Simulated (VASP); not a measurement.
## SrNiGe with PBEsol: from relaxation to properties

How well does PBEsol reproduce what experiment finds for SrNiGe? The cell is relaxed first, and properties follow on it. The steps: full relaxation (PBEsol), second relaxation, single point with fields (PBEsol), bands along the symmetry lines (PBEsol), density of states (PBEsol), volume scan with PBEsol and fit for PBEsol. The start is a cell from a database of measured crystal structures.

Calculated with VASP 6.6.1; PBEsol, spin-polarised from a ferromagnetic start; plane waves and PAW (Sr_sv, Ni, Ge_d).

**Measured values to reproduce.**

For SrNiGe, orthorhombic anti-SnFCl type (induction-melted in sealed Ta tube, 300 K), “From one to three dimensions - corrugated 1D-NiGe ribbons as building block in alkaline-earth metal Ae-Ni-Ge phases. Crystal structure and chemical bonding in AeNiGe (Ae - Mg, Sr, Ba)” (2012, arxiv:1210.7613) gives, by X-ray diffraction: lattice constant a (a, Pnma setting) 5.727 ± 0.001 Å; lattice constant b (b, Pnma setting) 4.174 ± 0.001 Å; lattice constant c (c, Pnma setting) 11.4 ± 0.003 Å.

Most raw output is cut from this account.

## 1. Set-up

Before any relaxation, the start is as follows. The structure is orthorhombic, space group Pnma (No. 62). The conventional cell has a = 5.727 Å, b = 4.174 Å, c = 11.400 Å, α = 90.00°, β = 90.00°, γ = 90.00°. Sr has 2 Ni at 2.98 to 3.18 Å and 2 Ge at 3.33 Å nearest. Ni has 3 Ge at 2.31 to 2.39 Å and 2 Ni at 2.59 Å and 2 Sr at 2.98 to 3.18 Å nearest. Nearest to Ge lie 3 Ni at 2.31 to 2.39 Å and 2 Sr at 3.33 Å. Farther neighbours are not listed.

As a file:

```xyz
12
Lattice="5.7268 0.0000 0.0000 0.0000 4.1742 0.0000 0.0000 0.0000 11.4000" Properties=species:S:1:pos:R:3 pbc="T T T"
Sr    0.6838    1.0435    4.0623
Sr    2.1796    3.1307    9.7623
Sr    3.5472    1.0435    1.6377
Sr    5.0430    3.1307    7.3377
Ni    0.5761    1.0435    0.5033
Ni    2.2873    3.1307    6.2033
Ni    3.4395    1.0435    5.1967
Ni    5.1507    3.1307   10.8967
Ge    2.0880    1.0435    7.1680
Ge    0.7754    3.1307    1.4680
Ge    4.9514    1.0435    9.9320
Ge    3.6388    3.1307    4.2320
```

## 2. Full relaxation (PBEsol)

Properties are meant for the cell that this level of theory prefers, so cell and atoms are relaxed first (ISIF = 3) until forces and stress are small; EDIFFG sets the threshold. PBEsol restores the gradient expansion of exchange and is tuned for the cells of solids.

INCAR

```
SYSTEM = SrNiGe
PREC = Accurate
ENCUT = 410
EDIFF = 1E-06
NELM = 100
ISMEAR = 1
SIGMA = 0.2
LREAL = .FALSE.
ALGO = Normal
GGA = PS
NBANDS = 93
ISPIN = 2
MAGMOM = 0 0 0 0 1 1 1 1 0 0 0 0
LASPH = .TRUE.
LMAXMIX = 4
LORBIT = 11
LWAVE = .FALSE.
LCHARG = .FALSE.
KPAR = 4
NCORE = 2
IBRION = 2
NSW = 60
ISIF = 3
EDIFFG = -0.01
```

POSCAR

```
SrNiGe
1.0
    5.7268000000      0.0000000000      0.0000000000
    0.0000000000      4.1742000000      0.0000000000
    0.0000000000      0.0000000000     11.4000000000
Sr Ni Ge
4 4 4
Direct
    0.1194000000      0.2500000000      0.3563400000
    0.3806000000      0.7500000000      0.8563400000
    0.6194000000      0.2500000000      0.1436600000
    0.8806000000      0.7500000000      0.6436600000
    0.1006000000      0.2500000000      0.0441500000
    0.3994000000      0.7500000000      0.5441500000
    0.6006000000      0.2500000000      0.4558500000
    0.8994000000      0.7500000000      0.9558500000
    0.3646000000      0.2500000000      0.6287700000
    0.1354000000      0.7500000000      0.1287700000
    0.8646000000      0.2500000000      0.8712300000
    0.6354000000      0.7500000000      0.3712300000
```

KPOINTS

```
Automatic mesh
0
Gamma
4 6 2
0 0 0
```

The projector-augmented-wave data sets are Sr_sv, Ni and Ge_d (PBE family, release 64).

Started as:

```sh
$ mpirun -np 8 vasp_std
```

It took 26 min on 8 MPI ranks of Intel Xeon Platinum 8488C (Sapphire Rapids), shared host; peak memory 3.6 GiB.

The moments of the start collapse, so the state is non-magnetic; other starts or orders were not tried. The k-mesh is coarse for a metal. The PAW data sets were made with PBE, which is usual practice but a small mismatch for other functionals. The run keeps the 8 symmetry operations of its start, so it cannot find a distortion of lower symmetry.

Step by step:

| step | energy less that of the first step (eV) | largest force (eV/Å) | pressure (GPa) | volume (Å³) |
| --- | --- | --- | --- | --- |
| 1 | 0.0000 | 0.2336 | -2.48 | 272.51 |
| 2 | -0.0518 | 0.3181 | 1.48 | 258.86 |
| 3 | -0.0771 | 0.1073 | -0.05 | 263.66 |
| 4 | -0.0771 | 0.1009 | -0.12 | 263.83 |
| 5 | -0.0834 | 0.0827 | -0.07 | 262.94 |
| 6 | -0.0851 | 0.0713 | -0.05 | 262.35 |
| 7 | -0.0853 | 0.0674 | -0.06 | 262.14 |
| 8 | -0.0874 | 0.0307 | 0.05 | 261.47 |
| 9 | -0.0877 | 0.0277 | 0.03 | 261.26 |
| 10 | -0.0875 | 0.0405 | 0.12 | 260.83 |
| 11 | -0.0877 | 0.0298 | 0.06 | 261.12 |
| 12 | -0.0880 | 0.0262 | -0.01 | 261.38 |
| 13 | -0.0881 | 0.0234 | -0.09 | 261.57 |
| 14 | -0.0883 | 0.0186 | -0.13 | 261.51 |
| 15 | -0.0885 | 0.0149 | -0.01 | 261.34 |
| 16 | -0.0885 | 0.0147 | -0.01 | 261.35 |
| 17 | -0.0885 | 0.0115 | -0.02 | 261.30 |
| 18 | -0.0886 | 0.0099 | -0.01 | 261.14 |

| conventional cell, symmetrised | before | after | change |
| --- | --- | --- | --- |
| a (Å) | 5.727 | 5.617 | -1.9 % |
| b (Å) | 4.174 | 4.135 | -0.9 % |
| c (Å) | 11.400 | 11.243 | -1.4 % |
| volume (Å³/atom) | 22.71 | 21.76 | -4.2 % |

The atoms that moved most (Å, as changes of fractional coordinates times the final cell):

| atom | dx | dy | dz | length |
| --- | --- | --- | --- | --- |
| Ni8 | 0.016 | 0.000 | -0.012 | 0.020 |
| Ni6 | 0.016 | 0.000 | 0.012 | 0.020 |
| Ni7 | -0.016 | 0.000 | -0.012 | 0.020 |
| Ni5 | -0.016 | 0.000 | 0.012 | 0.020 |
| Ge12 | 0.005 | 0.000 | -0.010 | 0.011 |
| Ge10 | 0.005 | 0.000 | 0.010 | 0.011 |
| Ge9 | -0.005 | 0.000 | 0.010 | 0.011 |
| Ge11 | -0.005 | 0.000 | -0.010 | 0.011 |

Final coordinates:

```xyz
12
Lattice="5.6166 0.0000 0.0000 0.0000 4.1355 0.0000 0.0000 0.0000 11.2428" Properties=species:S:1:pos:R:3 pbc="T T T"
Sr    0.6633    1.0339    4.0107
Sr    2.1450    3.1016    9.6321
Sr    3.4717    1.0339    1.6107
Sr    4.9533    3.1016    7.2321
Ni    0.5494    1.0339    0.5086
Ni    2.2589    3.1016    6.1300
Ni    3.3577    1.0339    5.1128
Ni    5.0672    3.1016   10.7342
Ge    2.0426    1.0339    7.0793
Ge    0.7657    3.1016    1.4579
Ge    4.8509    1.0339    9.7850
Ge    3.5740    3.1016    4.1636
```

This step gave:

| Item | Value |
| --- | --- |
| electrons | 136 |
| bands | 93 |
| irreducible k-points | 24 |
| symmetry operations | 8 |
| free energy (TOTEN) | -58.0609 eV |
| energy at zero smearing | -58.0600 eV |
| Fermi energy | 4.707 eV |
| pressure | -0.008611 GPa |
| metallic | yes |
| SCF cycles over all ionic steps | 163 |

The spin moment in the PAW sphere vanishes on all atoms.

It ends with a largest force of 0.010 eV/Å and a pressure of -0.01 GPa. The volume lies -4.2 % from that of the database's start, which holds the thermal and zero-point expansion of its experiment.

## 3. Second relaxation

The basis stayed that of the start cell while the cell moved. A rerun from the cell reached resets it; the error of the finite cutoff stays.

INCAR is that of step 2.

POSCAR

```
SrNiGe
1.0
    5.6166283386      0.0000000000      0.0000000000
    0.0000000000      4.1354701730      0.0000000000
    0.0000000000      0.0000000000     11.2428183421
Sr Ni Ge
4 4 4
Direct
    0.1181042565      0.2500000000      0.3567360079
    0.3818957435      0.7500000000      0.8567360079
    0.6181042565      0.2500000000      0.1432639921
    0.8818957435      0.7500000000      0.6432639921
    0.0978226215      0.2500000000      0.0452374844
    0.4021773785      0.7500000000      0.5452374844
    0.5978226215      0.2500000000      0.4547625156
    0.9021773785      0.7500000000      0.9547625156
    0.3636746369      0.2500000000      0.6296700763
    0.1363253631      0.7500000000      0.1296700763
    0.8636746369      0.2500000000      0.8703299237
    0.6363253631      0.7500000000      0.3703299237
```

KPOINTS is that of step 2.

Started as:

```sh
$ mpirun -np 8 vasp_std
```

Run time: 6 min. Hardware: 8 MPI ranks; peak memory 3.5 GiB; 47 min of CPU time.

Little changed from the start: no atom moved by 0.005 Å and no cell edge by 0.1 %.

Numbers from this step:

| Quantity | Value |
| --- | --- |
| free energy (TOTEN) | -58.0438 eV |
| energy at zero smearing | -58.0429 eV |
| Fermi energy | 4.702 eV |
| pressure | -0.02039 GPa |
| SCF cycles over all ionic steps | 36 |

It ends with a largest force of 0.008 eV/Å and a pressure of -0.02 GPa. The volume moved by only 0.06 %, so the volume is settled.

## 4. Single point with fields (PBEsol)

The relaxed cell gets a fresh self-consistent run, on a basis set for its own volume, to fix the density and to check the remaining stress.

INCAR, as its differences from that of step 3:

```diff
@@ -17,8 +17,6 @@
 LWAVE = .FALSE.
-LCHARG = .FALSE.
-KPAR = 4
+LCHARG = .TRUE.
 NCORE = 2
-IBRION = 2
-NSW = 60
-ISIF = 3
-EDIFFG = -0.01
+ISIF = 2
+LELF = .TRUE.
+LVHAR = .TRUE.
```

POSCAR

```
SrNiGe
1.0
    5.6173351427      0.0000000000      0.0000000000
    0.0000000000      4.1364426300      0.0000000000
    0.0000000000      0.0000000000     11.2449437204
Sr Ni Ge
4 4 4
Direct
    0.1180742429      0.2500000000      0.3567331935
    0.3819257571      0.7500000000      0.8567331935
    0.6180742429      0.2500000000      0.1432668065
    0.8819257571      0.7500000000      0.6432668065
    0.0978332511      0.2500000000      0.0452422609
    0.4021667489      0.7500000000      0.5452422609
    0.5978332511      0.2500000000      0.4547577391
    0.9021667489      0.7500000000      0.9547577391
    0.3636971001      0.2500000000      0.6296832395
    0.1363028999      0.7500000000      0.1296832395
    0.8636971001      0.2500000000      0.8703167605
    0.6363028999      0.7500000000      0.3703167605
```

KPOINTS is that of step 3.

Started as:

```sh
$ mpirun -np 8 vasp_std
```

Run time: 3.2 min. Hardware: 8 MPI ranks; peak memory 1.7 GiB.

With spin, VASP writes an ELF for each channel.

This step gave:

```yaml
scf_cycles: 20
bands: 96
free_energy_toten: -58.0440 eV
energy_at_zero_smearing: -58.0431 eV
pressure: 0.03339 GPa
moment_of_the_cell_from_the_last_line_of_the_log: 0 μB
```

Valence electrons inside each PAW sphere by angular momentum. Sphere charges, by row:

| atom | s (e) | p (e) | d (e) | tot (e) |
| --- | --- | --- | --- | --- |
| Sr1 | 2.028 | 5.732 | 0.23 | 7.99 |
| Sr2 | 2.028 | 5.732 | 0.23 | 7.99 |
| Sr3 | 2.028 | 5.732 | 0.23 | 7.99 |
| Sr4 | 2.028 | 5.732 | 0.23 | 7.99 |
| Ni5 | 0.513 | 0.479 | 8.424 | 9.417 |
| Ni6 | 0.513 | 0.479 | 8.424 | 9.417 |
| Ni7 | 0.513 | 0.479 | 8.424 | 9.417 |
| Ni8 | 0.513 | 0.479 | 8.424 | 9.417 |
| Ge9 | 1.145 | 1.253 | 10.03 | 12.43 |
| Ge10 | 1.145 | 1.253 | 10.03 | 12.43 |
| Ge11 | 1.145 | 1.253 | 10.03 | 12.43 |
| Ge12 | 1.145 | 1.253 | 10.03 | 12.43 |

Valence density in the ac plane at fractional y = 0.250, with atoms of Sr and Ni and Ge within 0.2 Å of it. It is the smooth field of the valence electrons, not physical close to the nuclei.

Ten steps, logarithmic in the rise over the least value, from '_' (0 e/Å³) to '@' (15 e/Å³), each cell a mean:
```
------::..____________....::::::
::::....____________..::==****==
--....______________..--##@@@@##
--..________________..--##@@@@##
::..________________....--++++==
..________....________..........
______..::::::::..______________
____..::++####++::..____________
____..--##@@@@%%==..____________
____..::**%%%%##--....__________
______..::====--::::::..________
________....::::==**++--..______
__............==##@@%%**::..____
--====--::....--##%%%%++::......
++****++==....::--====::......--
++******==::__............__..--
==++++++--..__________________::
..::--::..________....__________
______________..--====--..______
__....______..--++****++==..____
..::::....__..--++******==::....
++****==::....::==++**++--....::
##@@%%**::..__..::----::......--
**%%%%++::..____________....::--
```
Columns run along a (5.6 Å), rows up along c (11.2 Å). Atoms in or near the plane, at fractional coordinates: Sr at (0.12, 0.36), Sr at (0.62, 0.14), Ni at (0.10, 0.05), Ni at (0.60, 0.45), Ge at (0.36, 0.63), Ge at (0.86, 0.87).

Electrostatic potential energy in the ac plane at fractional y = 0.250, with atoms of Sr and Ni and Ge within 0.2 Å of it. With pseudopotentials it is smooth inside the atoms' cores, unlike the true potential.

Ten even steps from '0' (-57 eV) to '9' (3 eV), each cell a mean:
```
8778999999999888
8999999999986435
6999999999972002
6999999999973002
8999999999997546
9999999999999999
9999988899999999
9998522489999999
9997200269999999
9997411379999999
9999866789999999
9999999864579999
9889999720048999
7777899730048998
6556789986689997
6545789999999987
7666789999999998
8888899999899999
9999999877778999
9999998765567899
9899998765457899
6337999876667898
1003899987788997
3015899999999998
```
Columns run along a (5.6 Å; values clipped at the 3rd and 97th percentile), rows up along c (11.2 Å). Atoms in or near the plane, at fractional coordinates: Sr at (0.12, 0.36), Sr at (0.62, 0.14), Ni at (0.10, 0.05), Ni at (0.60, 0.45), Ge at (0.36, 0.63), Ge at (0.86, 0.87).

ELF of up spins in the ac plane at fractional y = 0.250, with atoms of Sr and Ni and Ge within 0.2 Å of it. It is the smooth field of the valence electrons, not physical close to the nuclei.

Ten even steps from '_' (0.00) to '@' (0.81), each cell a mean:
```
--::::::------....::--==++++++==
++==------::....::==**++++====++
++++==--::..__..::++**++--::::--
++++==::..____..::++****==::::--
****==::::::------==******++++**
**======**####**++====**########
====++**##########++----==++++++
::==******====++++**==::......::
::++**++==::::--++++==::..____..
::++**++==::::==++++==--::......
::==++++++++++++==----::----::..
....::--==++==--::....::------..
..::::....::--::______..::--::__
##@@@@##--..::::..____..::::..::
@@@@%%@@%%::..::::....::--::..**
@@%%##@@@@--..::----------..::%%
@@@@@@@@##::__..::::::::::....++
--++++==::______........______..
..........____::**%%%%##==______
----------....##@@@@%%@@@@--..::
--::::----::::%%@@%%##@@@@--..::
..__..::::::..++@@@@@@@@**..::::
______..::--....==**##==....::::
..____..----::..____....::----::
```
Columns run along a (5.6 Å), rows up along c (11.2 Å). Atoms in or near the plane, at fractional coordinates: Sr at (0.12, 0.36), Sr at (0.62, 0.14), Ni at (0.10, 0.05), Ni at (0.60, 0.45), Ge at (0.36, 0.63), Ge at (0.86, 0.87).

In this run the pressure is 0.03 GPa, small enough to go on.

## 5. Bands along the symmetry lines (PBEsol)

Levels along the symmetry lines show where the bands peak and cross; KPOINTS_OPT computes them in the converged potential.

INCAR, as its differences from that of step 4:

```diff
@@ -10,3 +10,3 @@
 GGA = PS
-NBANDS = 93
+NBANDS = 109
 ISPIN = 2
@@ -17,6 +17,4 @@
 LWAVE = .FALSE.
-LCHARG = .TRUE.
+LCHARG = .FALSE.
+KPAR = 4
 NCORE = 2
-ISIF = 2
-LELF = .TRUE.
-LVHAR = .TRUE.
```

POSCAR is that of step 4.

KPOINTS is that of step 4.

KPOINTS_OPT

```
Line mode
12
Line-mode
Reciprocal
  0.00000000   0.00000000   0.00000000 GAMMA
  0.00000000  -0.50000000   0.00000000 X

  0.00000000  -0.50000000   0.00000000 X
 -0.50000000  -0.50000000   0.00000000 S

 -0.50000000  -0.50000000   0.00000000 S
 -0.50000000   0.00000000   0.00000000 Y

 -0.50000000   0.00000000   0.00000000 Y
  0.00000000   0.00000000   0.00000000 GAMMA

  0.00000000   0.00000000   0.00000000 GAMMA
  0.00000000   0.00000000  -0.50000000 Z

  0.00000000   0.00000000  -0.50000000 Z
  0.00000000  -0.50000000  -0.50000000 U

  0.00000000  -0.50000000  -0.50000000 U
 -0.50000000  -0.50000000  -0.50000000 R

 -0.50000000  -0.50000000  -0.50000000 R
 -0.50000000   0.00000000  -0.50000000 T

 -0.50000000   0.00000000  -0.50000000 T
  0.00000000   0.00000000  -0.50000000 Z

 -0.50000000   0.00000000   0.00000000 Y
 -0.50000000   0.00000000  -0.50000000 T

  0.00000000  -0.50000000  -0.50000000 U
  0.00000000  -0.50000000   0.00000000 X

 -0.50000000  -0.50000000   0.00000000 S
 -0.50000000  -0.50000000  -0.50000000 R
```

Started as:

```sh
$ mpirun -np 8 vasp_std
```

It took 12 min on 8 MPI ranks; peak memory 6 GiB.

Spin-orbit coupling is off here; it would split degenerate levels.

This step gave:

- SCF cycles: 21
- bands: 109
- pressure: 0.03263 GPa

Both spin channels agree. The electronic bands at the labelled points (eV, zero at the Fermi level; # counts the bands kept):

| point | #29 | #30 | #31 | #32 | #33 | #34 | #35 | #36 |
| --- | --- | --- | --- | --- | --- | --- | --- | --- |
| Γ | -0.56 | -0.53 | -0.36 | 0.19 | 0.54 | 0.63 | 0.95 | 1.18 |
| 0.45 of the way | -0.71 | -0.70 | -0.41 | -0.38 | 0.42 | 0.59 | 0.65 | 0.89 |
| X | -1.02 | -1.02 | -0.50 | -0.50 | 0.22 | 0.22 | 0.65 | 0.65 |
| 0.55 of the way | -0.93 | -0.93 | -0.61 | -0.61 | 0.38 | 0.38 | 0.38 | 0.38 |
| S | -0.85 | -0.85 | -0.85 | -0.85 | 0.41 | 0.41 | 0.41 | 0.41 |
| 0.45 of the way | -0.74 | -0.74 | -0.41 | -0.41 | 0.10 | 0.10 | 1.33 | 1.33 |
| Y | -0.62 | -0.62 | -0.31 | -0.31 | 1.46 | 1.46 | 1.83 | 1.83 |
| 0.45 of the way | -0.61 | -0.49 | -0.25 | -0.10 | 0.83 | 1.04 | 1.36 | 1.78 |
| Γ | -0.56 | -0.53 | -0.36 | 0.19 | 0.54 | 0.63 | 0.95 | 1.18 |
| 0.55 of the way | -0.51 | -0.50 | -0.39 | -0.10 | 0.45 | 0.59 | 0.96 | 1.31 |
| Z | -0.44 | -0.44 | -0.36 | -0.36 | 0.37 | 0.37 | 1.34 | 1.34 |
| 0.55 of the way | -0.59 | -0.59 | -0.32 | -0.32 | 0.11 | 0.11 | 0.60 | 0.60 |
| U | -1.03 | -1.03 | -0.51 | -0.51 | 0.32 | 0.32 | 0.75 | 0.75 |
| 0.45 of the way | -0.95 | -0.95 | -0.56 | -0.56 | 0.22 | 0.22 | 0.44 | 0.44 |
| R | -0.84 | -0.84 | -0.84 | -0.84 | 0.18 | 0.18 | 0.18 | 0.18 |
| 0.45 of the way | -0.95 | -0.95 | -0.19 | -0.19 | 0.52 | 0.52 | 0.62 | 0.62 |
| T | -0.61 | -0.61 | 0.19 | 0.19 | 1.20 | 1.20 | 1.63 | 1.63 |
| 0.45 of the way | -0.55 | -0.55 | -0.04 | -0.04 | 1.04 | 1.04 | 1.46 | 1.46 |
| Z | -0.44 | -0.44 | -0.36 | -0.36 | 0.37 | 0.37 | 1.34 | 1.34 |
| jump to Y | -0.62 | -0.62 | -0.31 | -0.31 | 1.46 | 1.46 | 1.83 | 1.83 |
| 0.45 of the way | -0.61 | -0.61 | -0.11 | -0.11 | 1.42 | 1.42 | 1.74 | 1.74 |
| T | -0.61 | -0.61 | 0.19 | 0.19 | 1.20 | 1.20 | 1.63 | 1.63 |
| jump to U | -1.03 | -1.03 | -0.51 | -0.51 | 0.32 | 0.32 | 0.75 | 0.75 |
| 0.55 of the way | -1.02 | -1.02 | -0.50 | -0.50 | 0.26 | 0.26 | 0.69 | 0.69 |
| X | -1.02 | -1.02 | -0.50 | -0.50 | 0.22 | 0.22 | 0.65 | 0.65 |
| jump to S | -0.85 | -0.85 | -0.85 | -0.85 | 0.41 | 0.41 | 0.41 | 0.41 |

Of the projections kept (Sr, Ni, Ge), the largest for each band there; the rest of the weight can lie on other orbitals:

| point | #29 | #30 | #31 | #32 | #33 | #34 | #35 | #36 |
| --- | --- | --- | --- | --- | --- | --- | --- | --- |
| Γ | Ni 0.80 | Ni 0.64 | Ni 0.65 | Ni 0.64 | Sr 0.47 | Ni 0.44 | Sr 0.41 | Sr 0.56 |
| X | Ni 0.72 | Ni 0.72 | Ni 0.77 | Ni 0.77 | Ge 0.45 | Ge 0.45 | Ni 0.61 | Ni 0.61 |
| S | Ni 0.74 | Ni 0.74 | Ni 0.74 | Ni 0.74 | Ni 0.62 | Ni 0.62 | Ni 0.62 | Ni 0.62 |
| Y | Ni 0.72 | Ni 0.72 | Ni 0.75 | Ni 0.75 | Sr 0.48 | Sr 0.48 | Ni 0.55 | Ni 0.55 |
| Γ | Ni 0.80 | Ni 0.64 | Ni 0.65 | Ni 0.64 | Sr 0.47 | Ni 0.44 | Sr 0.41 | Sr 0.56 |
| Z | Ni 0.64 | Ni 0.64 | Ni 0.74 | Ni 0.74 | Ni 0.49 | Ni 0.49 | Sr 0.45 | Sr 0.45 |

There is no gap at this level.

(Continued in part 2 of 2.)

[Lines on the potential files, build, host, timing and source positions are cut from VASP's logs without a mark.]

[Logs are printed without paths, hosts, clocks, repeated set-up lines and the standing remarks that a program may print on its own settings, such as how far it seeks lower states.]

[Hosts, paths, dates, database ids (printed as entryN), source tags and the programs' standing remarks are cut or masked in the printed files.]

[A measured line is paired with the nearest computed mode of its activity, which favours agreement.]

[In band tables of VASP the shares of atoms and orbitals are scaled to a sum of 1 inside the atoms' spheres.]
